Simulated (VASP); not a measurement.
## SrIr2: molecular dynamics

What do the atoms of SrIr2 do when heated? The start is a cell from a database of measured crystal structures.

Program: VASP 6.6.1. Level of theory: PBEsol; plane waves and PAW (Ir, Sr_sv). Results are calculated unless marked as measured.

Report form: the programs' logs are mostly left out.

The database entry behind the starting cell differs from later determinations by our own check (an axis about 1.2 % short against later determinations), so it need not match the best structure at ambient conditions.

## (1) The structure

Symmetry: Fd-3m, No. 227, cubic system. Conventional cell: a = 7.700 Å, b = 7.700 Å, c = 7.700 Å, α = 90.00°, β = 90.00°, γ = 90.00°. Nearest to Ir lie 6 Ir at 2.72 Å and 6 Sr at 3.19 Å. Nearest to Sr lie 12 Ir at 3.19 Å and 4 Sr at 3.33 Å. Farther neighbours are not listed.

## (2) Relax the host

The later steps need the crystal at this functional's own lattice; a raised cutoff keeps the stress reliable while the cell changes.

Contents of INCAR:

```
SYSTEM = SrIr2
PREC = Accurate
ENCUT = 350
EDIFF = 1E-06
NELM = 120
ISMEAR = 0
SIGMA = 0.1
LREAL = .FALSE.
ALGO = Normal
GGA = PS
NBANDS = 34
LORBIT = 11
LWAVE = .FALSE.
LCHARG = .FALSE.
KPAR = 4
IBRION = 2
NSW = 40
ISIF = 3
EDIFFG = -0.02
POTIM = 0.4
```

Contents of POSCAR:

```
SrIr2
1.0
    0.0000000000      3.8500000000      3.8500000000
    3.8500000000      0.0000000000      3.8500000000
    3.8500000000      3.8500000000      0.0000000000
Ir Sr
4 2
Direct
    0.1250000000      0.6250000000      0.1250000000
    0.1250000000      0.1250000000      0.6250000000
    0.6250000000      0.1250000000      0.1250000000
    0.1250000000      0.1250000000      0.1250000000
    0.7500000000      0.7500000000      0.7500000000
    0.5000000000      0.5000000000      0.5000000000
```

Contents of KPOINTS:

```
Automatic mesh
0
Gamma
4 4 4
0 0 0
```

PAW data sets: Ir and Sr_sv (PBE family, release 64).

Command:

```
mpirun -np 4 vasp_std
```

Elapsed: 59 s, on 4 MPI ranks of AMD EPYC 7R43, shared host; peak memory 0.77 GiB.

The k-mesh is coarse for a metal. The PAW data sets were made with PBE, which is usual practice but a small mismatch for other functionals. The run keeps the 48 symmetry operations of its start, so it cannot find a distortion of lower symmetry.

Step by step:

| step | energy less that of the first step (eV) | largest force (eV/Å) | pressure (GPa) | volume (Å³) |
| --- | --- | --- | --- | --- |
| 1 | 0.0000 | 0.0000 | -3.34 | 114.13 |
| 2 | 0.0149 | 0.0000 | 4.62 | 108.98 |
| 3 | -0.0247 | 0.0000 | -0.01 | 111.81 |

| conventional cell, symmetrised | before | after | change |
| --- | --- | --- | --- |
| a (Å) | 7.700 | 7.647 | -0.7 % |
| b (Å) | 7.700 | 7.647 | -0.7 % |
| c (Å) | 7.700 | 7.647 | -0.7 % |
| volume (Å³/atom) | 19.02 | 18.64 | -2.0 % |

The relaxed structure:

```xyz
6
Lattice="0.0000 3.8237 3.8237 3.8237 0.0000 3.8237 3.8237 3.8237 0.0000" Properties=species:S:1:pos:R:3 pbc="T T T"
Ir    2.8678    0.9559    2.8678
Ir    2.8678    2.8678    0.9559
Ir    0.9559    2.8678    2.8678
Ir    0.9559    0.9559    0.9559
Sr    5.7356    5.7356    5.7356
Sr    3.8237    3.8237    3.8237
```

Numbers from this step:

```
electronic cycles       : 40
electrons               : 56
free energy (TOTEN)     : -44.29 eV
energy at zero smearing : -44.27 eV
Fermi energy            : 5.967 eV
metallic                : yes
```

The run ended after 3 ionic steps, 0.025 eV below its first step, once forces and stress met EDIFFG = -0.02.

## (3) Molecular dynamics

System of this step: SrIr2. It takes space group Fd-3m (No. 227, cubic). The conventional cell has a = 7.647 Å, b = 7.647 Å, c = 7.647 Å, α = 90.00°, β = 90.00°, γ = 90.00°. Nearest to Ir lie 6 Ir at 2.70 Å and 6 Sr at 3.17 Å. Nearest to Sr lie 12 Ir at 3.17 Å and 4 Sr at 3.31 Å. Farther neighbours are not listed.

Few k-points, a looser threshold and, at fixed cell, a modest cutoff make many steps affordable, at some cost in the accuracy of forces and more in that of pressure. The electronic smearing is set to the highest ionic temperature of the stage, and to no less than 300 K.

Contents of INCAR:

```
SYSTEM = SrIr2
PREC = Normal
ENCUT = 220
EDIFF = 1E-04
NELM = 120
ISMEAR = -1
SIGMA = 0.0259
LREAL = Auto
ALGO = VeryFast
GGA = PS
NBANDS = 138
LWAVE = .FALSE.
LCHARG = .FALSE.
NCORE = 4
IBRION = 0
NSW = 120
POTIM = 2
TEBEG = 300
TEEND = 300
ISYM = 0
ISIF = 2
NELMIN = 4
MAXMIX = 40
NBLOCK = 1
RANDOM_SEED = 119161 0 0
NWRITE = 1
MDALGO = 1
ANDERSEN_PROB = 0.1
```

Contents of POSCAR:

```
SrIr2
1.0
    7.6474700722      0.0000000000      0.0000000000
    0.0000000000      7.6474700722      0.0000000000
    0.0000000000      0.0000000000      7.6474700722
Ir Sr
16 8
Direct
    0.3750000000      0.1250000000      0.3750000000
    0.8750000000      0.6250000000      0.3750000000
    0.8750000000      0.1250000000      0.8750000000
    0.3750000000      0.6250000000      0.8750000000
    0.3750000000      0.3750000000      0.1250000000
    0.8750000000      0.8750000000      0.1250000000
    0.8750000000      0.3750000000      0.6250000000
    0.3750000000      0.8750000000      0.6250000000
    0.1250000000      0.3750000000      0.3750000000
    0.6250000000      0.8750000000      0.3750000000
    0.6250000000      0.3750000000      0.8750000000
    0.1250000000      0.8750000000      0.8750000000
    0.1250000000      0.1250000000      0.1250000000
    0.6250000000      0.6250000000      0.1250000000
    0.6250000000      0.1250000000      0.6250000000
    0.1250000000      0.6250000000      0.6250000000
    0.7500000000      0.7500000000      0.7500000000
    0.2500000000      0.2500000000      0.7500000000
    0.2500000000      0.7500000000      0.2500000000
    0.7500000000      0.2500000000      0.2500000000
    0.5000000000      0.5000000000      0.5000000000
    0.0000000000      0.0000000000      0.5000000000
    0.0000000000      0.5000000000      0.0000000000
    0.5000000000      0.0000000000      0.0000000000
```

Contents of KPOINTS:

```
Automatic mesh
0
Monkhorst-Pack
2 2 2
0 0 0
```

Command:

```
mpirun -np 4 vasp_std
```

Elapsed: 12 min, on 4 MPI ranks; peak memory 0.47 GiB; 49 min of CPU time.

Rows from the run:

| time (fs) | T (K) | potential (meV/atom) |
| --- | --- | --- |
| 2.0 | 300 | 0.0 |
| 18.0 | 245 | 4.3 |
| 34.0 | 228 | 12.0 |
| 50.0 | 295 | 16.7 |
| 66.0 | 217 | 20.3 |
| 82.0 | 211 | 21.2 |
| 98.0 | 216 | 25.1 |
| 114.0 | 217 | 29.0 |
| 128.0 | 257 | 29.6 |
| 144.0 | 246 | 31.8 |
| 160.0 | 330 | 36.3 |
| 176.0 | 293 | 37.2 |
| 192.0 | 304 | 38.7 |
| 208.0 | 291 | 42.3 |
| 224.0 | 319 | 40.7 |
| 240.0 | 289 | 41.5 |

Mean square displacement at the end: Ir 0.012 Å², Sr 0.015 Å².

Positions (Å) and forces (eV/Å) at 240.0 fs:

```xyz
24
Lattice="7.647 0.000 0.000 0.000 7.647 0.000 0.000 0.000 7.647" Properties=species:S:1:pos:R:3:forces:R:3 pbc="T T T"
Ir    2.991    1.008    2.867   -0.487   -0.366    0.165
Ir    6.750    4.771    2.886   -1.075   -0.168   -0.465
Ir    6.681    0.914    6.717   -0.424    0.767   -0.311
Ir    2.746    4.816    6.615    1.215   -0.984    1.008
Ir    2.793    2.862    0.944    1.097    0.656   -0.121
Ir    6.633    6.760    0.773    0.200   -0.378    1.312
Ir    6.686    2.919    4.780    0.291   -0.629   -0.127
Ir    2.914    6.748    4.769   -0.008    0.243   -0.085
Ir    0.959    2.785    2.902   -0.261    0.238    0.330
Ir    4.870    6.738    2.740   -0.304   -0.116    0.337
Ir    4.675    2.877    6.769    0.975   -0.524   -0.401
Ir    1.021    6.641    6.631   -0.901    0.786    0.315
Ir    0.971    1.004    1.069   -0.612   -0.671   -0.798
Ir    4.798    4.717    1.030    0.012    0.423   -0.252
Ir    4.810    0.934    4.790    0.078    0.260    0.334
Ir    0.957    4.737    4.752   -0.062   -0.031    0.679
Sr    5.723    5.563    5.739   -0.092    1.041    0.138
Sr    1.967    1.857    5.813   -0.598    0.173   -0.611
Sr    1.755    5.692    1.941    1.089    0.561   -0.194
Sr    5.733    1.949    1.918    0.114    0.041    0.129
Sr    3.806    3.961    3.947    0.060   -0.851   -1.084
Sr    7.604    7.606    3.930    0.267    0.252   -0.548
Sr    0.035    3.854    0.003   -0.493   -0.424   -0.037
Sr    3.798    7.643    7.622   -0.082   -0.288    0.288
```

This step gave:

```yaml
electronic_cycles: 584
electrons: 224
mean_temperature_over_the_second_half: 285.8 K
mean_potential_energy_over_the_second_half: -7.338 eV/atom
```

Second half of the stage. The pair distribution g(r) by r; read off at these points:

| r (Å) | Ir-Ir | Ir-Sr | Sr-Sr |
| --- | --- | --- | --- |
| 0.04 | 0 | 0 | 0 |
| 0.21 | 0 | 0 | 0 |
| 0.39 | 0 | 0 | 0 |
| 0.56 | 0 | 0 | 0 |
| 0.64 | 0 | 0 | 0 |
| 0.81 | 0 | 0 | 0 |
| 0.99 | 0 | 0 | 0 |
| 1.16 | 0 | 0 | 0 |
| 1.33 | 0 | 0 | 0 |
| 1.50 | 0 | 0 | 0 |
| 1.67 | 0 | 0 | 0 |
| 1.84 | 0 | 0 | 0 |
| 1.93 | 0 | 0 | 0 |
| 2.10 | 0 | 0 | 0 |
| 2.27 | 0 | 0 | 0 |
| 2.44 | 0.018 | 0 | 0 |
| 2.61 | 5.47 | 0 | 0 |
| 2.70 | 7.16 | 0 | 0 |
| 2.79 | 5.42 | 0 | 0 |
| 2.96 | 0.383 | 0.556 | 0 |
| 3.04 | 0 | 5.65 | 0.234 |
| 3.21 | 0 | 11.0 | 3.6 |
| 3.39 | 0 | 1.15 | 4.45 |
| 3.56 | 0 | 0 | 0.205 |
| 3.73 | 0 | 0 | 0 |
| 3.90 | 0 | 0 | 0 |
| 4.07 | 0 | 0 | 0 |
| 4.16 | 0 | 0 | 0 |
| 4.33 | 0 | 0 | 0 |
| 4.50 | 0.999 | 0 | 0 |
| 4.67 | 4.77 | 0.178 | 0 |
| 4.84 | 1.06 | 2.66 | 0 |
| 5.01 | 0 | 4.86 | 0 |
| 5.19 | 0.129 | 0.804 | 0.306 |
| 5.36 | 3.54 | 0 | 6.19 |
| 5.44 | 3.87 | 0 | 5.67 |
| 5.61 | 0.25 | 0 | 0.576 |
| 5.79 | 0.019 | 0 | 0 |
| 5.96 | 1.59 | 0.034 | 0 |

From every step, with the plain mean of all displacements taken off; figures from the saved frames alone differ a little. Mean square displacement against time:

| time (fs) | Ir (Å²) | Sr (Å²) |
| --- | --- | --- |
| 10 | 3.0e-4 | 8.0e-4 |
| 20 | 0.0011 | 0.0023 |
| 30 | 0.0019 | 0.0041 |
| 40 | 0.003 | 0.0057 |
| 50 | 0.0037 | 0.0061 |
| 60 | 0.0045 | 0.0075 |
| 70 | 0.0055 | 0.008 |
| 80 | 0.0063 | 0.0082 |
| 90 | 0.0073 | 0.009 |
| 100 | 0.008 | 0.0107 |
| 110 | 0.0085 | 0.0118 |
| 120 | 0.0088 | 0.0113 |
| 130 | 0.0094 | 0.0112 |
| 140 | 0.01 | 0.0118 |
| 150 | 0.0108 | 0.0121 |
| 160 | 0.0122 | 0.0129 |
| 170 | 0.0123 | 0.0126 |
| 180 | 0.0121 | 0.012 |
| 190 | 0.0126 | 0.0133 |
| 200 | 0.0137 | 0.0145 |
| 210 | 0.0136 | 0.0157 |
| 220 | 0.013 | 0.0155 |
| 230 | 0.0124 | 0.0148 |

## (4) Results

* stage 1 (andersen, 300 to 300 K): mean temperature over the second half 286 K

**Reading.** Over the second half of the last stage the temperature averages 286 K, against a target of 300 K at its end. The stage lasts 238 fs, and over its second half the mean square displacements average 0.012 Å² for Ir and 0.013 Å² for Sr. In the last stage all atoms vibrate about fixed places. The run is short and the cell small, so averages carry sampling noise and a crystal can overheat past its melting point. Pair distances beyond half the cell's width count periodic images.

[Lines on the potential files, build, host, timing and source positions are cut from VASP's logs without a mark.]

[Logs are printed without paths, hosts, clocks, repeated set-up lines and the standing remarks that a program may print on its own settings, such as how far it seeks lower states.]

[Hosts, paths, dates, database ids (printed as entryN), source tags and the programs' standing remarks are cut or masked in the printed files.]

[Runs that stopped without an error message from VASP are left out.]
